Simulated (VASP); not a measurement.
# Na3In (Fm-3m) in VASP: settings compared

Aim: see how the results for Na3In move with the level of theory and the settings. Levels: BLYP+D3(BJ), PBEsol, r2SCAN+D4. Tasks: single point, relaxation of cell and atoms.

All numbers are computed with VASP 6.6.1; they aren't measurements. Logs are shortened: lines on timing, memory, paths and dates and some standing lists are left out, and cuts for length are marked.

## (1) The cell of the first run

The structure is cubic, space group Fm-3m (No. 225). Conventional cell: a = 7.413 Å, b = 7.413 Å, c = 7.413 Å, α = 90.00°, β = 90.00°, γ = 90.00°. Na (site symmetry -43m) has 10 Na at 3.21 to 3.71 Å and 4 In at 3.21 Å within 4.2 Å. Na (site symmetry m-3m) has 8 Na at 3.21 Å and 6 In at 3.71 Å within 4.2 Å. In (site symmetry m-3m) has 14 Na at 3.21 to 3.71 Å within 4.2 Å.

## (2) Single point, BLYP+D3(BJ)

INCAR reads:

```
PREC     = Accurate       # precision mode
ENCUT    = 520            # plane-wave cutoff, eV
EDIFF    = 1E-7           # SCF threshold, eV
ISMEAR   = 1              # smearing method
SIGMA    = 0.1            # smearing width, eV
LREAL    = False          # projectors in reciprocal space
LASPH    = True           # aspherical terms in the spheres
NELM     = 80             # most SCF steps
ALGO     = Normal         # electronic algorithm
ISIF     = 2              # what is computed and relaxed
LWAVE    = False          # write WAVECAR
LCHARG   = False          # write CHGCAR
GGA      = B5             # functional
ALDAX    = 1.0          
AGGAX    = 1.0          
AGGAC    = 1.0          
ALDAC    = 0.0          
IVDW     = 12             # dispersion correction
VDW_S6   = 1.0          
VDW_S8   = 2.6996       
VDW_A1   = 0.4298       
VDW_A2   = 4.2359       
NBANDS   = 25             # bands
```

KPOINTS reads:

```
Automatic mesh
0
Gamma
  5 5 5
```

POSCAR reads:

```
Na3In
1.0
    5.2419316550      0.0000000000      0.0000000000
    2.6209658275      4.5396459781      0.0000000000
    2.6209658275      1.5132153260      4.2800192737
Na In
3 1
Direct
    0.2500000000      0.2500000000      0.2500000000
    0.7500000000      0.7500000000      0.7500000000
    0.5000000000      0.5000000000      0.5000000000
    0.0000000000      0.0000000000      0.0000000000
```

Potentials or basis: VASP PAW PBE potentials, release 64 (Na_pv, In_d).

Launch:

```
$ cat potpaw_PBE.64/Na_pv/POTCAR potpaw_PBE.64/In_d/POTCAR > POTCAR
$ mpirun -np 1 vasp_std > vasp.out
```

OUTCAR:

```text
PREC = Accurate
   ENCUT = 520
   EDIFF = 1E-7
   ISMEAR = 1
   LREAL = False
   LASPH = True
   NELM = 80
   ISIF = 2
   GGA = B5
   IVDW = 12
 IVDW          = 12

 ion  position               nearest neighbor table
   1  0.250  0.250  0.250-   4 3.21   4 3.21   4 3.21   4 3.21
   2  0.750  0.750  0.750-   4 3.21   4 3.21   4 3.21   4 3.21
   3  0.500  0.500  0.500-
   4  0.000  0.000  0.000-   2 3.21   1 3.21   2 3.21   1 3.21   2 3.21   2 3.21   1 3.21   1 3.21

  LATTYP: Found a face centered cubic cell.
 ALAT       =     7.4132108395

  Lattice vectors:

 A1 = (   5.2419316550,   0.0000000000,   0.0000000000)
 A2 = (   2.6209658275,   4.5396459781,   0.0000000000)
 A3 = (   2.6209658275,   1.5132153260,   4.2800192737)

Analysis of symmetry for initial positions (statically):
=====================================================================
 Subroutine PRICEL returns:
 Original cell was already a primitive cell.

 Routine SETGRP: Setting up the symmetry group for a
 face centered cubic supercell.

 Subroutine GETGRP returns: Found 48 space group operations
 (whereof 48 operations were pure point group operations)
 out of a pool of 48 trial point group operations.

The static configuration has the point symmetry O_h .

Analysis of symmetry for dynamics (positions and initial velocities):
=====================================================================
 Subroutine PRICEL returns:
 Original cell was already a primitive cell.

 Routine SETGRP: Setting up the symmetry group for a
 face centered cubic supercell.

 Subroutine GETGRP returns: Found 48 space group operations
 (whereof 48 operations were pure point group operations)
 out of a pool of 48 trial point group operations.

The dynamic configuration has the point symmetry O_h .

 Subroutine INISYM returns: Found 48 space group operations
 (whereof 48 operations are pure point group operations),
 and found     1 'primitive' translations

----------------------------------------------------------------------------------------

                                     Primitive cell

  volume of cell :     101.8495

  direct lattice vectors                    reciprocal lattice vectors
     5.241931655  0.000000000  0.000000000     0.190769370 -0.110140747 -0.077881269
     2.620965828  4.539645978  0.000000000     0.000000000  0.220281494 -0.077881269
     2.620965828  1.513215326  4.280019274     0.000000000  0.000000000  0.233643808

  length of vectors
     5.241931655  5.241931655  5.241931655     0.233643808  0.233643808  0.233643808

  position of ions in fractional coordinates (direct lattice)
     0.250000000  0.250000000  0.250000000
     0.750000000  0.750000000  0.750000000
     0.500000000  0.500000000  0.500000000
     0.000000000  0.000000000  0.000000000

  ion indices of the primitive-cell ions
   primitive index   ion index
                 1           1
                 2           2
                 3           3
                 4           4

----------------------------------------------------------------------------------------

 KPOINTS: Automatic mesh

Automatic generation of k-mesh.
 Grid dimensions read from file:
 generate k-points for:    5    5    5

 Generating k-lattice:

  Cartesian coordinates                     Fractional coordinates (reciprocal lattice)
     0.038153874 -0.022028149 -0.015576254     0.200000000  0.000000000  0.000000000
     0.000000000  0.044056299 -0.015576254     0.000000000  0.200000000  0.000000000
     0.000000000  0.000000000  0.046728762     0.000000000  0.000000000  0.200000000

  Length of vectors
     0.046728762  0.046728762  0.046728762

  Shift w.r.t. Gamma in fractional coordinates (k-lattice)
     0.000000000  0.000000000  0.000000000

 Subroutine IBZKPT returns following result:
 ===========================================

 Found     10 irreducible k-points:

 Following reciprocal coordinates:
            Coordinates               Weight
  0.000000  0.000000  0.000000      1.000000
  0.200000  0.000000  0.000000      8.000000
  0.400000  0.000000  0.000000      8.000000
  0.200000  0.200000  0.000000      6.000000
  0.400000  0.200000  0.000000     24.000000
 -0.400000  0.200000 -0.000000     24.000000
 -0.200000  0.200000 -0.000000     12.000000
  0.400000  0.400000  0.000000      6.000000
 -0.400000  0.400000  0.000000     12.000000
 -0.400000  0.400000  0.200000     24.000000
   k-points           NKPTS =     10   k-points in BZ     NKDIM =     10   number of bands    NBANDS=     25
   number of dos      NEDOS =    301   number of ions     NIONS =      4
   total plane-waves  NPLWV =  64000
   dimension x,y,z NGX =    40 NGY =   40 NGZ =   40
   dimension x,y,z NGXF=    80 NGYF=   80 NGZF=   80
   ions per type =               3   1
   NGX,Y,Z   is equivalent  to a cutoff of  12.69, 12.69, 12.69 a.u.
   NGXF,Y,Z  is equivalent  to a cutoff of  25.37, 25.37, 25.37 a.u.
 SYSTEM =  unknown system
   PREC   = accura    normal or accurate (medium, high low for compatibility)
   ISTART =      0    job   : 0-new  1-cont  2-samecut
   ICHARG =      2    charge: 1-file 2-atom 10-const
   ISPIN  =      1    spin polarized calculation?
   LNONCOLLINEAR =      F non collinear calculations
   LSORBIT =      F    spin-orbit coupling
   LASPH  =      T    aspherical Exc in radial PAW
   ENCUT  =  520.0 eV  38.22 Ry    6.18 a.u.   9.75  9.75  9.75*2*pi/ulx,y,z
   NELM   =     80;   NELMIN=  2; NELMDL= -5     # of ELM steps
   EDIFF  = 0.1E-06   stopping-criterion for ELM
   LREAL  =      F    real-space projection
   EDIFFG = 0.1E-05   stopping-criterion for IOM
   NSW    =      0    number of steps for IOM
   IBRION =     -1    ionic relax: 0-MD 1-quasi-New 2-CG
   NFREE  =      0    steps in history (QN), initial steepest desc. (CG)
   ISIF   =      2    stress and relaxation
   ISYM   =      2    0-nonsym 1-usesym 2-fastsym
   POTIM  = 0.5000    time-step for ionic-motion
   TEBEG  =    0.0;   TEEND  =   0.0 temperature during run
   PSTRESS=    0.0 pullay stress
   NELECT =      34.0000    total number of electrons
   NUPDOWN=      -1.0000    fix difference up-down
   EMIN   =  10.00;   EMAX   =-10.00  energy-range for DOS
   EFERMI =   0.00;   METHOD = LEGACY
   ISMEAR =     1;   SIGMA  =   0.10  broadening in eV -4-tet -1-fermi 0-gaus
   EFERMI_NEDOS =   21; number of points for ismear=-14 and -15
   IALGO  =     38    algorithm
   IMIX   =      4    mixing-type and parameters
     AMIX     =   0.40;   BMIX     =  1.00
     AMIX_MAG =   1.60;   BMIX_MAG =  1.00
  volume/ion in A,a.u.               =      25.46       171.83
  Fermi-wavevector in a.u.,A,eV,Ry     =   1.135659  2.146085 17.547738  1.289722
  Thomas-Fermi vector in A             =   2.272364
   LORBIT       =      0    0 simple, 1 ext, 2 COOP (PROOUT), +10 PAW based schemes
   GGA     = B5    functional components
   LHFCALC =     F    Hartree Fock is set to
   AEXX    =    0.0000 exact exchange contribution
   IVDW    =    12    specifies the selected vdW correction
   LEPSILON=     F    determine dielectric tensor
   LRPA    =     F    only Hartree local field effects (RPA)
 non-spin polarized calculation
 Methfessel and Paxton  Order N= 1 SIGMA  =   0.10
  energy-cutoff  :      520.00
  volume of cell :      101.85
 maximum number of plane-waves:      2754
   NGX = 19   NGY = 19   NGZ = 19

 number of electron      34.0000036 magnetization

 Free energy of the ion-electron system (eV)
  ---------------------------------------------------
  ext. energy  EPLUGINS =         0.00000000
  ---------------------------------------------------
  free energy    TOTEN  =        -4.98375083 eV

  energy without entropy =       -4.97595461  energy(sigma->0) =       -4.98115209

 E-fermi :   3.2217     XC(G=0):  -7.8289

 val. band max:        3.2104023919   @ k =   0.4000   0.2000   0.0000
 cond. band min:       3.2379763607   @ k =  -0.4000   0.4000   0.0000
 fundamental gap:      0.0275739688
 Fermi energy:         3.2216925125

 k-point     1 :       0.0000    0.0000    0.0000
  band No.  band energies     occupation
      1     -21.9510      2.00000
      2     -21.9510      2.00000
      3     -21.9510      2.00000
      4     -21.4852      2.00000
      5     -21.4852      2.00000
      6     -21.4852      2.00000
[... 17 lines left out ...]
     24       8.9756      0.00000
     25       9.1658      0.00000

 k-point     2 :       0.2000    0.0000    0.0000
  band No.  band energies     occupation
      1     -21.9513      2.00000
      2     -21.9513      2.00000
      3     -21.9512      2.00000
      4     -21.4832      2.00000
      5     -21.4832      2.00000
      6     -21.4825      2.00000
[... 17 lines left out ...]
     24       8.1041      0.00000
     25       8.6541      0.00000

 k-point     3 :       0.4000    0.0000    0.0000
  band No.  band energies     occupation
      1     -21.9519      2.00000
      2     -21.9519      2.00000
      3     -21.9515      2.00000
      4     -21.4784      2.00000
      5     -21.4784      2.00000
      6     -21.4781      2.00000
[... 17 lines left out ...]
     24       9.6641      0.00000
     25      10.4550      0.00000

 k-point     4 :       0.2000    0.2000    0.0000
  band No.  band energies     occupation
      1     -21.9518      2.00000
      2     -21.9518      2.00000
      3     -21.9506      2.00000
      4     -21.4847      2.00000
      5     -21.4847      2.00000
      6     -21.4777      2.00000
[... 17 lines left out ...]
     24       9.3802      0.00000
     25       9.7747      0.00000

 k-point     5 :       0.4000    0.2000    0.0000
  band No.  band energies     occupation
      1     -21.9524      2.00000
      2     -21.9523      2.00000
      3     -21.9508      2.00000
      4     -21.4830      2.00000
      5     -21.4824      2.00000
      6     -21.4813      2.00000
[... 17 lines left out ...]
     24      10.4357      0.00000
     25      10.7444      0.00000

 k-point     6 :      -0.4000    0.2000   -0.0000
  band No.  band energies     occupation
      1     -21.9523      2.00000
      2     -21.9521      2.00000
      3     -21.9515      2.00000
      4     -21.4849      2.00000
      5     -21.4801      2.00000
      6     -21.4777      2.00000
[... 17 lines left out ...]
     24       9.4406      0.00000
     25      10.1136      0.00000

 k-point     7 :      -0.2000    0.2000   -0.0000
  band No.  band energies     occupation
      1     -21.9519      2.00000
      2     -21.9517      2.00000
      3     -21.9514      2.00000
      4     -21.4851      2.00000
      5     -21.4785      2.00000
      6     -21.4769      2.00000
[... 17 lines left out ...]
     24       9.9434      0.00000
     25      10.5323      0.00000

 k-point     8 :       0.4000    0.4000    0.0000
  band No.  band energies     occupation
      1     -21.9531      2.00000
      2     -21.9531      2.00000
      3     -21.9500      2.00000
      4     -21.4884      2.00000
      5     -21.4837      2.00000
      6     -21.4837      2.00000
[... 17 lines left out ...]
     24      10.6170      0.00000
     25      12.1699      0.00000

 k-point     9 :      -0.4000    0.4000    0.0000
  band No.  band energies     occupation
      1     -21.9530      2.00000
      2     -21.9529      2.00000
      3     -21.9505      2.00000
      4     -21.4897      2.00000
      5     -21.4828      2.00000
      6     -21.4818      2.00000
[... 17 lines left out ...]
     24      10.4594      0.00000
     25      11.9883      0.00000

 k-point    10 :      -0.4000    0.4000    0.2000
  band No.  band energies     occupation
      1     -21.9531      2.00000
      2     -21.9521      2.00000
      3     -21.9511      2.00000
      4     -21.4874      2.00000
      5     -21.4846      2.00000
      6     -21.4775      2.00000
[... 17 lines left out ...]
     24      10.1958      0.00000
     25      11.6093      0.00000

------------------------ aborting loop because EDIFF is reached ----------------------------------------

 Edisp (eV)   -2.34521

 E8    (eV) :    -1.8132

  FORCE on cell =-STRESS in cart. coord.  units (eV):
  Direction    XX          YY          ZZ          XY          YZ          ZX
  --------------------------------------------------------------------------------------
  -------------------------------------------------------------------------------------
  Total      -0.00796    -0.00796    -0.00796    -0.00000     0.00000    -0.00000
  in kB      -0.12518    -0.12518    -0.12518    -0.00000     0.00000    -0.00000
  external pressure =       -0.13 kB  Pullay stress =        0.00 kB

 VOLUME and BASIS-vectors are now :
 -----------------------------------------------------------------------------
  energy-cutoff  :      520.00
  volume of cell :      101.85
      direct lattice vectors                 reciprocal lattice vectors
     5.241931655  0.000000000  0.000000000     0.190769370 -0.110140747 -0.077881269
     2.620965828  4.539645978  0.000000000     0.000000000  0.220281494 -0.077881269
     2.620965828  1.513215326  4.280019274     0.000000000  0.000000000  0.233643808

 POSITION                                       TOTAL-FORCE (eV/Angst)
 -----------------------------------------------------------------------------------
      2.62097      1.51322      1.07000         0.000000      0.000000     -0.000000
      7.86290      4.53965      3.21001        -0.000000     -0.000000      0.000000
      5.24193      3.02643      2.14001        -0.000000      0.000000      0.000000
      0.00000      0.00000      0.00000        -0.000000      0.000000      0.000000
 -----------------------------------------------------------------------------------
    total drift:                                0.000000      0.000000     -0.000000

  FREE ENERGIE OF THE ION-ELECTRON SYSTEM (eV)
  ---------------------------------------------------
  free  energy   TOTEN  =        -7.3289583845 eV

  energy  without entropy=       -7.3211621663  energy(sigma->0) =       -7.32635965
```

Run time: 86 s. Hardware: 1 thread of Intel Xeon 8259CL, shared host; peak memory 0.25 GiB.

What came out:

```yaml
Free_energy: -7.3290 eV
Pressure: 0.0 GPa
Band_gap_on_the_k_mesh: zero (bands 17 and 18 overlap by 1.70 eV)
Dispersion_energy_per_atom: -0.586 eV
```

Caveat: the PAW data sets were made with another functional, which shifts forces and pressure a little; spin-orbit coupling is left out, which moves the levels of the heavy elements.

## (3) Single point, PBEsol

This run uses another cell than the first one, of 28.92 Å³/atom.

INCAR reads:

```
SYSTEM = Na3In
  PREC = Accurate
  ENCUT = 520
  EDIFF = 1E-6
  ISMEAR = 1
  SIGMA = 0.1
  LREAL = .False.
  LASPH = .True.
  NELM = 60
  ALGO = Normal
  ISIF = 2
  LWAVE = .False.
  LCHARG = .False.
  GGA = PS
  NBANDS = 25
```

KPOINTS reads:

```
Automatic mesh
0
Gamma
  5 5 5
  0 0 0
```

POSCAR reads:

```
Na3In
1.0
    5.4694574494      0.0000000000      0.0000000000
    2.7347287247      4.7366890961      0.0000000000
    2.7347287247      1.5788963654      4.4657933070
Na In
3 1
Direct
    0.2500000000      0.2500000000      0.2500000000
    0.7500000000      0.7500000000      0.7500000000
    0.5000000000      0.5000000000      0.5000000000
    0.0000000000      0.0000000000      0.0000000000
```

Potentials or basis: VASP PAW PBE potentials, release 64 (Na_pv, In_d).

Launch:

```
$ cat potpaw_PBE.64/Na_pv/POTCAR potpaw_PBE.64/In_d/POTCAR > POTCAR
$ mpirun -np 1 vasp_std > vasp.out
```

It took 60 s on 1 thread of Intel Xeon 8259CL, shared host; peak memory 0.25 GiB.

The run converged. Its results:

| Item | Value |
| --- | --- |
| Free energy | -7.3595 eV |
| Pressure | 0.0 GPa |
| Band gap on the k mesh | zero (bands 17 and 18 overlap by 1.65 eV) |

Levels at points of the mesh, in eV from the Fermi level:
```csv
k point,band 14,band 15,band 16,band 17,band 18,band 19,band 20,band 21
"(0.00, 0.00, 0.00)",-14.18,-5.83,1.26,1.26,1.26,1.44,3.53,3.53
```

Caveat: the PAW data sets were made with another functional, which shifts forces and pressure a little; spin-orbit coupling is left out, which moves the levels of the heavy elements.

## (4) Single point, r2SCAN+D4

This run uses another cell than the first one, of 29.07 Å³/atom.

POSCAR reads:

```
Na3In
1.0
    5.4787274645      0.0000000000      0.0000000000
    2.7393637323      4.7447171647      0.0000000000
    2.7393637323      1.5815723882      4.4733622426
Na In
3 1
Direct
    0.2500000000      0.2500000000      0.2500000000
    0.7500000000      0.7500000000      0.7500000000
    0.5000000000      0.5000000000      0.5000000000
    0.0000000000      0.0000000000      0.0000000000
```

INCAR.step1 reads:

```
ALGO     = Normal         # electronic algorithm
EDIFF    = 1E-4           # SCF threshold, eV
ENCUT    = 520            # plane-wave cutoff, eV
GGA      = PE             # functional
ISMEAR   = 1              # smearing method
LASPH    = True           # aspherical terms in the spheres
LCHARG   = False          # write CHGCAR
LREAL    = False          # projectors in reciprocal space
LWAVE    = True           # write WAVECAR
NBANDS   = 25             # bands
NELM     = 60             # most SCF steps
PREC     = Accurate       # precision mode
SIGMA    = 0.1            # smearing width, eV
```

INCAR.step2 reads:

```
ALGO     = Normal         # electronic algorithm
EDIFF    = 1E-6           # SCF threshold, eV
ENCUT    = 520            # plane-wave cutoff, eV
ISIF     = 2              # what is computed and relaxed
ISMEAR   = 1              # smearing method
ISTART   = 1            
IVDW     = 13             # dispersion correction
LASPH    = True           # aspherical terms in the spheres
LCHARG   = True           # write CHGCAR
LELF     = True           # ELF
LMIXTAU  = True         
LREAL    = False          # projectors in reciprocal space
LVHAR    = True         
LWAVE    = False          # write WAVECAR
METAGGA  = R2SCAN         # meta-GGA
NBANDS   = 25             # bands
NELM     = 60             # most SCF steps
PREC     = Accurate       # precision mode
SIGMA    = 0.1            # smearing width, eV
VDW_A1   = 0.51559235   
VDW_A2   = 5.77342911   
VDW_S6   = 1.0          
VDW_S8   = 0.6018749
```

KPOINTS reads:

```
k-points
0
Gamma
  5 5 5
```

Launch:

```
$ cat potpaw_PBE.64/Na_pv/POTCAR potpaw_PBE.64/In_d/POTCAR > POTCAR
$ cp INCAR.step1 INCAR
$ mpirun -np 1 vasp_std > vasp.out
$ cp INCAR.step2 INCAR
$ mpirun -np 1 vasp_std > vasp.out
```

Run time: 5.4 min. Hardware: 1 thread of Intel Xeon 8259CL, shared host; peak memory 0.29 GiB.

It converged, with:

| Item | Value |
| --- | --- |
| Free energy | -33.7053 eV |
| Pressure | 0.0 GPa |
| Band gap on the k mesh | zero (bands 17 and 18 overlap by 1.66 eV) |
| Dispersion energy per atom | -0.020 eV |

Levels at points of the mesh, in eV from the Fermi level:
```csv
k point,band 12,band 13,band 14,band 15,band 16,band 17,band 18,band 19,band 20,band 21
"(0.00, 0.00, 0.00)",-14.68,-14.67,-14.67,-6.07,1.28,1.28,1.28,1.97,3.79,3.79
```

Caveat: the PAW data sets were made with another functional, which shifts forces and pressure a little; spin-orbit coupling is left out, which moves the levels of the heavy elements.

(Part 1 of 2 ends here.)
